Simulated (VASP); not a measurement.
# LuC2 (I4/mmm) in VASP: notebook, part 2 of 3

VASP 6.6.1. Earlier steps stand in the parts before.

## (3) Electric field gradients, r2SCAN (shortest bond scaled by 1.05)

POSCAR reads:

```
LuC2
1.0
   -1.7829560000      1.7829560000      3.0289500000
    1.7829560000     -1.7829560000      3.0289500000
    1.7829560000      1.7829560000     -3.0289500000
Lu C
1 2
Direct
    0.0000000000      0.0000000000      0.0000000000
    0.6133338500      0.6133338500      0.0000000000
    0.3866661500      0.3866661500      0.0000000000
```

INCAR.step1 reads:

```
SYSTEM = LuC2
PREC     = Accurate       ! precision mode
ENCUT    = 520            ! plane-wave cutoff, eV
ISMEAR   = -1             ! smearing method
SIGMA    = 0.05           ! smearing width, eV
LREAL    = .FALSE.        ! projectors in reciprocal space
LASPH    = .TRUE.         ! aspherical terms in the spheres
NELM     = 80             ! most SCF steps
NBANDS   = 24             ! bands
GGA      = PE             ! functional
ALGO     = Normal         ! electronic algorithm
EDIFF    = 1E-4           ! SCF threshold, eV
LWAVE    = .TRUE.         ! write WAVECAR
LCHARG   = .FALSE.        ! write CHGCAR
```

INCAR.step2 reads:

```
SYSTEM = LuC2
PREC     = Accurate       ! precision mode
ENCUT    = 520            ! plane-wave cutoff, eV
EDIFF    = 1E-8           ! SCF threshold, eV
ISMEAR   = -1             ! smearing method
SIGMA    = 0.05           ! smearing width, eV
LREAL    = .FALSE.        ! projectors in reciprocal space
LASPH    = .TRUE.         ! aspherical terms in the spheres
NELM     = 80             ! most SCF steps
ALGO     = Normal         ! electronic algorithm
ISIF     = 2              ! what is computed and relaxed
LWAVE    = .FALSE.        ! write WAVECAR
LCHARG   = .FALSE.        ! write CHGCAR
METAGGA  = R2SCAN         ! meta-GGA
LMIXTAU  = .TRUE.       
LEFG     = .TRUE.       
NBANDS   = 24             ! bands
ISTART   = 1
```

KPOINTS reads:

```
regular mesh
0
G
  11 11 11
  0 0 0
```

Potentials or basis: VASP PAW PBE potentials, release 64 (Lu, C).

The run is started by

```sh
cat potpaw_PBE.64/Lu/POTCAR potpaw_PBE.64/C/POTCAR > POTCAR
cp INCAR.step1 INCAR
mpirun -np 1 vasp_std > vasp.out
cp INCAR.step2 INCAR
mpirun -np 1 vasp_std > vasp.out
```

OUTCAR:

```text
SYSTEM = LuC2
   PREC = Accurate
   ENCUT = 520
   EDIFF = 1E-8
   ISMEAR = -1
   LREAL = .FALSE.
   LASPH = .TRUE.
   NELM = 80
   ISIF = 2
   METAGGA = R2SCAN
   ISTART = 1

 ion  position               nearest neighbor table
   1  0.000  0.000  0.000-   2 2.34   3 2.34   2 2.61   3 2.61   2 2.61   2 2.61   2 2.61   3 2.61
                             3 2.61   3 2.61
   2  0.613  0.613  0.000-   3 1.37   1 2.34   1 2.61   1 2.61   1 2.61   1 2.61
   3  0.387  0.387  0.000-   2 1.37   1 2.34   1 2.61   1 2.61   1 2.61   1 2.61

  LATTYP: Found a body centered tetragonal cell.
 ALAT       =     3.5659120000
 C/A-ratio  =     1.6988360902

  Lattice vectors:

 A1 = (  -1.7829560000,   1.7829560000,   3.0289500000)
 A2 = (   1.7829560000,  -1.7829560000,   3.0289500000)
 A3 = (   1.7829560000,   1.7829560000,  -3.0289500000)

Analysis of symmetry for initial positions (statically):
=====================================================================
 Subroutine PRICEL returns:
 Original cell was already a primitive cell.

[... 848 lines left out ...]
 -----------------------------------------------------------------------------------
      0.00000      0.00000      0.00000        -0.000000     -0.000000      0.000000
      0.00000      0.00000      3.71552         0.000000      0.000000     -3.511522
      0.00000      0.00000      2.34238         0.000000      0.000000      3.511522
 -----------------------------------------------------------------------------------
    total drift:                               -0.000000     -0.000000      0.000000

  FREE ENERGIE OF THE ION-ELECTRON SYSTEM (eV)
  ---------------------------------------------------
  free  energy   TOTEN  =       -58.7553435439 eV

  energy  without entropy=      -58.7509485712  energy(sigma->0) =      -58.75314606

 Electric field gradients (V/A^2)
---------------------------------------------------------------------
 ion       V_xx      V_yy      V_zz      V_xy      V_xz      V_yz
---------------------------------------------------------------------
   1     164.660   164.660  -329.320     0.001     0.002     0.002
   2      28.054    28.054   -56.108    -0.000    -0.000    -0.000
   3      28.054    28.054   -56.108    -0.000    -0.000    -0.000
---------------------------------------------------------------------

 Electric field gradients after diagonalization (V/A^2)
 (convention: |V_zz| > |V_xx| > |V_yy|)
----------------------------------------------------------------------
 ion       V_xx      V_yy      V_zz     asymmetry (V_yy - V_xx)/ V_zz
----------------------------------------------------------------------
   1     164.662   164.659  -329.320       0.000
   2      28.054    28.053   -56.108       0.000
   3      28.054    28.053   -56.108       0.000
----------------------------------------------------------------------

           NMR quadrupolar parameters

 Cq : quadrupolar parameter    Cq=e*Q*V_zz/h
 eta: asymmetry parameters     (V_yy - V_xx)/ V_zz
 Q  : nuclear electric quadrupole moment in mb (millibarn)
----------------------------------------------------------------------
 ion       Cq(MHz)       eta       Q (mb)
----------------------------------------------------------------------
   1      -0.796       0.000       1.000
   2      -0.136       0.000       1.000
   3      -0.136       0.000       1.000
----------------------------------------------------------------------
```

It took 5.5 min on 1 thread of Intel Xeon 6975P-C (Granite Rapids), shared host; peak memory 0.27 GiB.

Results:

```yaml
Free_energy: -58.7553 eV
Pressure: -5.8 GPa
Largest_force: 3.512 eV/Å
Band_gap_on_the_k_mesh: zero (an odd number of electrons rules out a gap without spin polarisation)
Largest_electric_field_gradient_by_atom: Lu -329.3; C -56.1 V/Å²
```

Forces on the atoms (eV/Å):
```
Lu   0.000  0.000  0.000
C    0.000  0.000 -3.512
C    0.000  0.000  3.512
```

Electric field gradients, principal values (V/Å²):
```
atom    least   middle  greatest (by size)
1 Lu  164.659  164.662            -329.320
 2 C   28.053   28.054             -56.108
 3 C   28.053   28.054             -56.108
```

Caveat: the cell differs from its parent crystal (shortest bond scaled by 1.05); the stress differs along the axes, from -16 to -0 GPa; without QUAD_EFG the Cq values of the log hold for a quadrupole moment of 1 mb, not for the nuclei; the PAW data sets were made with another functional, which shifts forces and pressure a little; spin-orbit coupling is left out, which moves the levels of the heavy elements; an odd number of electrons without spin polarisation forces a metal; a magnetic or distorted state may lie lower.

## (4) Electric field gradients, r2SCAN (shortest bond scaled by 0.95)

POSCAR reads:

```
LuC2
1.0
   -1.7829560000      1.7829560000      3.0289500000
    1.7829560000     -1.7829560000      3.0289500000
    1.7829560000      1.7829560000     -3.0289500000
Lu C
1 2
Direct
    0.0000000000      0.0000000000      0.0000000000
    0.6025401500      0.6025401500      0.0000000000
    0.3974598500      0.3974598500      0.0000000000
```

INCAR.step1 is that of step 3.

INCAR.step2 is that of step 3.

KPOINTS reads:

```
Automatic mesh
0
G
  11 11 11
  0 0 0
```

Potentials or basis: VASP PAW PBE potentials, release 64 (Lu, C).

The run is started by

```sh
cat potpaw_PBE.64/Lu/POTCAR potpaw_PBE.64/C/POTCAR > POTCAR
cp INCAR.step1 INCAR
mpirun -np 1 vasp_std > vasp.out
cp INCAR.step2 INCAR
mpirun -np 1 vasp_std > vasp.out
```

OUTCAR:

```text
SYSTEM = LuC2
   PREC = Accurate
   ENCUT = 520
   EDIFF = 1E-8
   ISMEAR = -1
   LREAL = .FALSE.
   LASPH = .TRUE.
   NELM = 80
   ISIF = 2
   METAGGA = R2SCAN
   ISTART = 1

 ion  position               nearest neighbor table
   1  0.000  0.000  0.000-   2 2.41   3 2.41   2 2.60   3 2.60   2 2.60   2 2.60   2 2.60   3 2.60
                             3 2.60   3 2.60
   2  0.603  0.603  0.000-   3 1.24   1 2.41   1 2.60   1 2.60   1 2.60   1 2.60
   3  0.397  0.397  0.000-   2 1.24   1 2.41   1 2.60   1 2.60   1 2.60   1 2.60

  LATTYP: Found a body centered tetragonal cell.
 ALAT       =     3.5659120000
 C/A-ratio  =     1.6988360902

  Lattice vectors:

 A1 = (  -1.7829560000,   1.7829560000,   3.0289500000)
 A2 = (   1.7829560000,  -1.7829560000,   3.0289500000)
 A3 = (   1.7829560000,   1.7829560000,  -3.0289500000)

Analysis of symmetry for initial positions (statically):
=====================================================================
 Subroutine PRICEL returns:
 Original cell was already a primitive cell.

[... 848 lines left out ...]
 -----------------------------------------------------------------------------------
      0.00000      0.00000      0.00000         0.000000      0.000000      0.000000
      0.00000      0.00000      3.65013        -0.000000     -0.000000      4.290778
      0.00000      0.00000      2.40777        -0.000000     -0.000000     -4.290778
 -----------------------------------------------------------------------------------
    total drift:                                0.000000      0.000000      0.000000

  FREE ENERGIE OF THE ION-ELECTRON SYSTEM (eV)
  ---------------------------------------------------
  free  energy   TOTEN  =       -58.7709465533 eV

  energy  without entropy=      -58.7667451915  energy(sigma->0) =      -58.76884587

 Electric field gradients (V/A^2)
---------------------------------------------------------------------
 ion       V_xx      V_yy      V_zz      V_xy      V_xz      V_yz
---------------------------------------------------------------------
   1     131.172   131.172  -262.344     0.001     0.002     0.002
   2      35.081    35.081   -70.162    -0.001    -0.001    -0.001
   3      35.081    35.081   -70.162    -0.001    -0.001    -0.001
---------------------------------------------------------------------

 Electric field gradients after diagonalization (V/A^2)
 (convention: |V_zz| > |V_xx| > |V_yy|)
----------------------------------------------------------------------
 ion       V_xx      V_yy      V_zz     asymmetry (V_yy - V_xx)/ V_zz
----------------------------------------------------------------------
   1     131.173   131.170  -262.344       0.000
   2      35.082    35.080   -70.162       0.000
   3      35.082    35.080   -70.162       0.000
----------------------------------------------------------------------

           NMR quadrupolar parameters

 Cq : quadrupolar parameter    Cq=e*Q*V_zz/h
 eta: asymmetry parameters     (V_yy - V_xx)/ V_zz
 Q  : nuclear electric quadrupole moment in mb (millibarn)
----------------------------------------------------------------------
 ion       Cq(MHz)       eta       Q (mb)
----------------------------------------------------------------------
   1      -0.634       0.000       1.000
   2      -0.170       0.000       1.000
   3      -0.170       0.000       1.000
----------------------------------------------------------------------
```

OSZICAR.step1:

```text
N       E                     dE             d eps       ncg     rms          rms(c)
DAV:   1     0.158844121101E+03    0.15884E+03   -0.13157E+04  8240   0.437E+03
DAV:   2    -0.108011164687E+02   -0.16965E+03   -0.15858E+03  7224   0.509E+02
DAV:   3    -0.261255110107E+02   -0.15324E+02   -0.15070E+02  7512   0.969E+01
DAV:   4    -0.266769792403E+02   -0.55147E+00   -0.55042E+00  7296   0.178E+01
DAV:   5    -0.266985541787E+02   -0.21575E-01   -0.21568E-01  8360   0.342E+00    0.111E+01
DAV:   6    -0.233973461683E+02    0.33012E+01   -0.65643E+00  9888   0.441E+01    0.515E+00
DAV:   7    -0.232662313309E+02    0.13111E+00   -0.16300E+00  9000   0.147E+01    0.250E+00
DAV:   8    -0.232535521226E+02    0.12679E-01   -0.10688E-01  8912   0.511E+00    0.911E-01
DAV:   9    -0.232520021672E+02    0.15500E-02   -0.17258E-02  9688   0.165E+00    0.107E-01
DAV:  10    -0.232522394027E+02   -0.23724E-03   -0.11706E-03  9384   0.585E-01    0.625E-02
DAV:  11    -0.232522781130E+02   -0.38710E-04   -0.14237E-04  5376   0.247E-01
   1 F= -.23252278E+02 E0= -.23249963E+02  d E =-.462955E-02
```

It took 6.4 min on 1 thread of Intel Xeon 6975P-C (Granite Rapids), shared host; peak memory 0.27 GiB.

What came out:

```yaml
Free_energy: -58.7709 eV
Pressure: 5.3 GPa
Largest_force: 4.291 eV/Å
Band_gap_on_the_k_mesh: zero (an odd number of electrons rules out a gap without spin polarisation)
Largest_electric_field_gradient_by_atom: Lu -262.3; C -70.2 V/Å²
```

Forces in eV/Å, atoms in the order of the input:
```
Lu   0.000  0.000  0.000
C    0.000  0.000  4.291
C    0.000  0.000 -4.291
```

Stress tensor (GPa, compression positive):
```
-0.04  0.00  0.00
 0.00 -0.04  0.00
 0.00  0.00 16.01
```

Electric field gradients, principal values (V/Å²):
| atom | least | middle | greatest (by size) |
| --- | --- | --- | --- |
| 1 Lu | 131.170 | 131.173 | -262.344 |
| 2 C | 35.080 | 35.082 | -70.162 |
| 3 C | 35.080 | 35.082 | -70.162 |

Caveat: the cell differs from its parent crystal (shortest bond scaled by 0.95); the stress differs along the axes, from -0 to 16 GPa; without QUAD_EFG the Cq values of the log hold for a quadrupole moment of 1 mb, not for the nuclei; the PAW data sets were made with another functional, which shifts forces and pressure a little; spin-orbit coupling is left out, which moves the levels of the heavy elements; an odd number of electrons without spin polarisation forces a metal; a magnetic or distorted state may lie lower.

(Continued in part 3 of 3.)
